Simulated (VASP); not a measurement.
# LiPb (R-3m) in VASP: notebook

Runs on LiPb. Level: PBE. Tasks: single point.

Everything below comes from runs of VASP 6.6.1. Logs are shortened: lines on timing, memory, paths and dates and some standing lists are left out, and cuts for length are marked.

**1. The crystal as given**

The structure is trigonal, space group R-3m (No. 166). Conventional cell: a = 4.987 Å, b = 4.987 Å, c = 6.188 Å, α = 90.00°, β = 90.00°, γ = 120.00°. Around Li (site symmetry -3m) lie 8 Pb at 3.06 to 3.09 Å. Pb (site symmetry -3m) has 8 Li at 3.06 to 3.09 Å as nearest neighbours.

**2. Single point, PBE (atoms shaken by about 0.1 Å, then relaxed in the fixed cell)**

Input file INCAR:

```
SYSTEM = LiPb
ALGO = Normal
EDIFF = 1E-6
ENCUT = 520
GGA = PE
ISIF = 2
ISMEAR = -1
LASPH = .TRUE.
LCHARG = .TRUE.
LELF = .TRUE.
LREAL = .FALSE.
LVHAR = .TRUE.
LWAVE = .FALSE.
NBANDS = 16
NELM = 100
PREC = Accurate
SIGMA = 0.05
```

Input file KPOINTS:

```
k-points
0
G
  6 6 6
  0 0 0
```

Input file POSCAR:

```
LiPb
1.0
    2.4935000000      1.4396228962      2.0626666667
   -2.4935000000      1.4396228962      2.0626666667
    0.0000000000     -2.8792457924      2.0626666667
Li Pb
1 1
Direct
    0.4975557736      0.4912906188      0.5100460608
   -0.0027089536     -0.0084905388      0.0096242492
```

Potentials or basis: VASP PAW PBE potentials, release 64 (Li_sv, Pb_d).

Run with:

```
> cat potpaw_PBE.64/Li_sv/POTCAR potpaw_PBE.64/Pb_d/POTCAR > POTCAR
> mpirun -np 1 vasp_std > vasp.out
```

OUTCAR:

```text
SYSTEM = LiPb
   EDIFF = 1E-6
   ENCUT = 520
   GGA = PE
   ISIF = 2
   ISMEAR = -1
   LASPH = .TRUE.
   LREAL = .FALSE.
   NELM = 100
   PREC = Accurate

 ion  position               nearest neighbor table
   1  0.498  0.491  0.510-   2 3.06   2 3.06   2 3.06   2 3.06   2 3.06   2 3.06   2 3.09   2 3.09

   2  0.997  0.992  0.010-   1 3.06   1 3.06   1 3.06   1 3.06   1 3.06   1 3.06   1 3.09   1 3.09

  LATTYP: Found a trigonal (rhomboedric) cell.
 ALAT       =     3.5418427564
 COS(alpha) =     0.0087340508

  Lattice vectors:

 A1 = (   2.4935000000,   1.4396228962,   2.0626666667)
 A2 = (  -2.4935000000,   1.4396228962,   2.0626666667)
 A3 = (   0.0000000000,  -2.8792457924,   2.0626666667)

Analysis of symmetry for initial positions (statically):
=====================================================================
 Subroutine PRICEL returns:
 Original cell was already a primitive cell.

 Routine SETGRP: Setting up the symmetry group for a
 trigonal (rhombohedral) supercell.

 Subroutine GETGRP returns: Found  1 space group operations
 (whereof  1 operations were pure point group operations)
 out of a pool of 12 trial point group operations.

The static configuration has the point symmetry C_1 .

Analysis of symmetry for dynamics (positions and initial velocities):
=====================================================================
 Subroutine PRICEL returns:
 Original cell was already a primitive cell.

 Routine SETGRP: Setting up the symmetry group for a
 trigonal (rhombohedral) supercell.

 Subroutine GETGRP returns: Found  1 space group operations
 (whereof  1 operations were pure point group operations)
 out of a pool of 12 trial point group operations.

The dynamic configuration has the point symmetry C_1 .

 Subroutine INISYM returns: Found  1 space group operations
 (whereof  1 operations are pure point group operations),
 and found     1 'primitive' translations

----------------------------------------------------------------------------------------

                                     Primitive cell

  volume of cell :      44.4261

  direct lattice vectors                    reciprocal lattice vectors
     2.493500000  1.439622896  2.062666667     0.200521356  0.115771059  0.161603103
    -2.493500000  1.439622896  2.062666667    -0.200521356  0.115771059  0.161603103
     0.000000000 -2.879245792  2.062666667     0.000000000 -0.231542117  0.161603103

  length of vectors
     3.541842756  3.541842756  3.541842756     0.282360257  0.282360257  0.282360257

  position of ions in fractional coordinates (direct lattice)
     0.497555774  0.491290619  0.510046061
     0.997291046  0.991509461  0.009624249

  ion indices of the primitive-cell ions
   primitive index   ion index
                 1           1
                 2           2

----------------------------------------------------------------------------------------

 KPOINTS: k-points

Automatic generation of k-mesh.
 Grid dimensions read from file:
 generate k-points for:    6    6    6

 Generating k-lattice:

  Cartesian coordinates                     Fractional coordinates (reciprocal lattice)
     0.033420226  0.019295176  0.026933850     0.166666667  0.000000000  0.000000000
    -0.033420226  0.019295176  0.026933850     0.000000000  0.166666667  0.000000000
     0.000000000 -0.038590353  0.026933850     0.000000000  0.000000000  0.166666667

  Length of vectors
     0.047060043  0.047060043  0.047060043

  Shift w.r.t. Gamma in fractional coordinates (k-lattice)
     0.000000000  0.000000000  0.000000000

 Subroutine IBZKPT returns following result:
 ===========================================

 Found    112 irreducible k-points:

 Following reciprocal coordinates:
            Coordinates               Weight
  0.000000  0.000000  0.000000      1.000000
  0.166667  0.000000  0.000000      2.000000
  0.000000  0.166667  0.000000      2.000000
  0.000000  0.000000  0.166667      2.000000
  0.333333  0.000000 -0.000000      2.000000
  0.000000  0.333333 -0.000000      2.000000
[... 16 lines left out ...]
 -0.166667  0.500000 -0.000000      2.000000
  0.166667 -0.000000  0.500000      2.000000
 [... further k-points ...]
   k-points           NKPTS =    112   k-points in BZ     NKDIM =    112   number of bands    NBANDS=     16
   number of dos      NEDOS =    301   number of ions     NIONS =      2
   total plane-waves  NPLWV =  21952
   dimension x,y,z NGX =    28 NGY =   28 NGZ =   28
   dimension x,y,z NGXF=    56 NGYF=   56 NGZF=   56
   ions per type =               1   1
   NGX,Y,Z   is equivalent  to a cutoff of  13.14, 13.14, 13.14 a.u.
   NGXF,Y,Z  is equivalent  to a cutoff of  26.29, 26.29, 26.29 a.u.
 SYSTEM =  LiPb
   PREC   = accura    normal or accurate (medium, high low for compatibility)
   ISTART =      0    job   : 0-new  1-cont  2-samecut
   ICHARG =      2    charge: 1-file 2-atom 10-const
   ISPIN  =      1    spin polarized calculation?
   LNONCOLLINEAR =      F non collinear calculations
   LSORBIT =      F    spin-orbit coupling
   LASPH  =      T    aspherical Exc in radial PAW
   ENCUT  =  520.0 eV  38.22 Ry    6.18 a.u.   6.59  6.59  6.59*2*pi/ulx,y,z
   NELM   =    100;   NELMIN=  2; NELMDL= -5     # of ELM steps
   EDIFF  = 0.1E-05   stopping-criterion for ELM
   LREAL  =      F    real-space projection
   EDIFFG = 0.1E-04   stopping-criterion for IOM
   NSW    =      0    number of steps for IOM
   IBRION =     -1    ionic relax: 0-MD 1-quasi-New 2-CG
   NFREE  =      0    steps in history (QN), initial steepest desc. (CG)
   ISIF   =      2    stress and relaxation
   ISYM   =      2    0-nonsym 1-usesym 2-fastsym
   POTIM  = 0.5000    time-step for ionic-motion
   TEBEG  =    0.0;   TEEND  =   0.0 temperature during run
   PSTRESS=    0.0 pullay stress
   NELECT =      17.0000    total number of electrons
   NUPDOWN=      -1.0000    fix difference up-down
   EMIN   =  10.00;   EMAX   =-10.00  energy-range for DOS
   EFERMI =   0.00;   METHOD = LEGACY
   ISMEAR =    -1;   SIGMA  =   0.05  broadening in eV -4-tet -1-fermi 0-gaus
   EFERMI_NEDOS =   21; number of points for ismear=-14 and -15
   IALGO  =     38    algorithm
   IMIX   =      4    mixing-type and parameters
     AMIX     =   0.40;   BMIX     =  1.00
     AMIX_MAG =   1.60;   BMIX_MAG =  1.00
  volume/ion in A,a.u.               =      22.21       149.90
  Fermi-wavevector in a.u.,A,eV,Ry     =   1.188534  2.246004 19.219773  1.412613
  Thomas-Fermi vector in A             =   2.324662
   LORBIT       =      0    0 simple, 1 ext, 2 COOP (PROOUT), +10 PAW based schemes
   GGA     = PE    functional components
   LHFCALC =     F    Hartree Fock is set to
   AEXX    =    0.0000 exact exchange contribution
   IVDW    =     0    specifies the selected vdW correction
   LEPSILON=     F    determine dielectric tensor
   LRPA    =     F    only Hartree local field effects (RPA)
 non-spin polarized calculation
  energy-cutoff  :      520.00
  volume of cell :       44.43
 maximum number of plane-waves:      1214
 NGX is ok and might be reduce to    28
   NGX = 13   NGY = 13   NGZ = 13

 number of electron      16.9999993 magnetization

 Free energy of the ion-electron system (eV)
  ---------------------------------------------------
  ext. energy  EPLUGINS =         0.00000000
  ---------------------------------------------------
  free energy    TOTEN  =        -6.05122503 eV

  energy without entropy =       -6.04269818  energy(sigma->0) =       -6.04696161

 E-fermi :   5.7654     XC(G=0):  -9.4583

 val. band max:        5.7465549491   @ k =  -0.1667  -0.0000  -0.1667
 cond. band min:       5.7736470367   @ k =   0.3333  -0.3333   0.5000
 fundamental gap:      0.0270920876
 Fermi energy:         5.7654248290

 k-point     1 :       0.0000    0.0000    0.0000
  band No.  band energies     occupation
      1     -41.2215      2.00000
      2     -11.3464      2.00000
      3     -11.3464      2.00000
      4     -11.1076      2.00000
      5     -11.1076      2.00000
      6     -11.1036      2.00000
[... 8 lines left out ...]
     15      18.2730      0.00000
     16      18.2730      0.00000

 k-point     2 :       0.1667    0.0000    0.0000
  band No.  band energies     occupation
      1     -41.2212      2.00000
      2     -11.3429      2.00000
      3     -11.2924      2.00000
      4     -11.1269      2.00000
      5     -11.1242      2.00000
      6     -11.1044      2.00000
[... 8 lines left out ...]
     15      16.7574      0.00000
     16      17.3171      0.00000

 k-point     3 :       0.0000    0.1667    0.0000
  band No.  band energies     occupation
      1     -41.2212      2.00000
      2     -11.3429      2.00000
      3     -11.2924      2.00000
      4     -11.1269      2.00000
      5     -11.1242      2.00000
      6     -11.1044      2.00000
[... 8 lines left out ...]
     15      16.7573      0.00000
     16      17.3171      0.00000

 k-point     4 :       0.0000    0.0000    0.1667
  band No.  band energies     occupation
      1     -41.2212      2.00000
      2     -11.3429      2.00000
      3     -11.2924      2.00000
      4     -11.1269      2.00000
      5     -11.1242      2.00000
      6     -11.1044      2.00000
[... 8 lines left out ...]
     15      16.7573      0.00000
     16      17.3171      0.00000
[... 324 lines left out ...]
 k-point    22 :       0.0000    0.5000    0.1667
  band No.  band energies     occupation
      1     -41.2200      2.00000
      2     -11.2952      2.00000
      3     -11.2076      2.00000
      4     -11.1797      2.00000
      5     -11.1177      2.00000
      6     -11.1067      2.00000
[... 8 lines left out ...]
     15      16.7130      0.00000
     16      17.0316      0.00000

 k-point    23 :      -0.1667    0.5000   -0.0000
  band No.  band energies     occupation
      1     -41.2200      2.00000
      2     -11.2952      2.00000
      3     -11.2076      2.00000
      4     -11.1797      2.00000
      5     -11.1177      2.00000
      6     -11.1067      2.00000
[... 8 lines left out ...]
     15      16.7130      0.00000
     16      17.0316      0.00000

 k-point    24 :       0.1667   -0.0000    0.5000
  band No.  band energies     occupation
      1     -41.2200      2.00000
      2     -11.2952      2.00000
      3     -11.2076      2.00000
      4     -11.1797      2.00000
      5     -11.1178      2.00000
      6     -11.1067      2.00000
[... 8 lines left out ...]
     15      16.7130      0.00000
     16      17.0316      0.00000

 [... further k-points ...]

------------------------ aborting loop because EDIFF is reached ----------------------------------------

  FORCE on cell =-STRESS in cart. coord.  units (eV):
  Direction    XX          YY          ZZ          XY          YZ          ZX
  --------------------------------------------------------------------------------------
  -------------------------------------------------------------------------------------
  Total        0.1901774      0.1901125      0.0627656      0.0000174     -0.0000329     -0.0000478
  in kB        6.8585316      6.8561881      2.2635699      0.0006268     -0.0011882     -0.0017235
  external PRESSURE =       5.3260965 kB  Pullay stress =       0.0000000 kB

 VOLUME and BASIS-vectors are now :
 -----------------------------------------------------------------------------
  energy-cutoff  :      520.00
  volume of cell :       44.43
      direct lattice vectors                 reciprocal lattice vectors
     2.493500000  1.439622896  2.062666667     0.200521356  0.115771059  0.161603103
    -2.493500000  1.439622896  2.062666667    -0.200521356  0.115771059  0.161603103
     0.000000000 -2.879245792  2.062666667     0.000000000 -0.231542117  0.161603103

 POSITION                                       TOTAL-FORCE (eV/Angst)
 -----------------------------------------------------------------------------------
      0.01562     -0.04498      3.09172        -0.001744      0.001738     -0.001183
      0.01442      2.83541      4.12208         0.001744     -0.001738      0.001183
 -----------------------------------------------------------------------------------
    total drift:                                0.000509      0.000164      0.000685

  FREE ENERGIE OF THE ION-ELECTRON SYSTEM (eV)
  ---------------------------------------------------
  free  energy   TOTEN  =        -6.0512250318 eV

  energy  without entropy=       -6.0426981807  energy(sigma->0) =       -6.04696161
```

Run time: 37 s. Hardware: 1 thread of Intel Xeon Platinum 8375C at 2.90GHz (Ice Lake), shared host; peak memory 0.21 GiB.

What came out:

```
Free energy            : -6.0512 eV
Band gap on the k mesh : none (metal or under the smearing width)
```

Forces on the atoms (eV/Å):
```
Li  -0.002  0.002 -0.001
Pb   0.002 -0.002  0.001
```

Caveat: the cutoff is under 1.25 times the usual one of these potentials, so pressure, stress and relaxed cells hold a basis-set (Pulay) error. The run has no spin-orbit coupling, so splittings on Pb are missing.

[end of part 1 of 2]
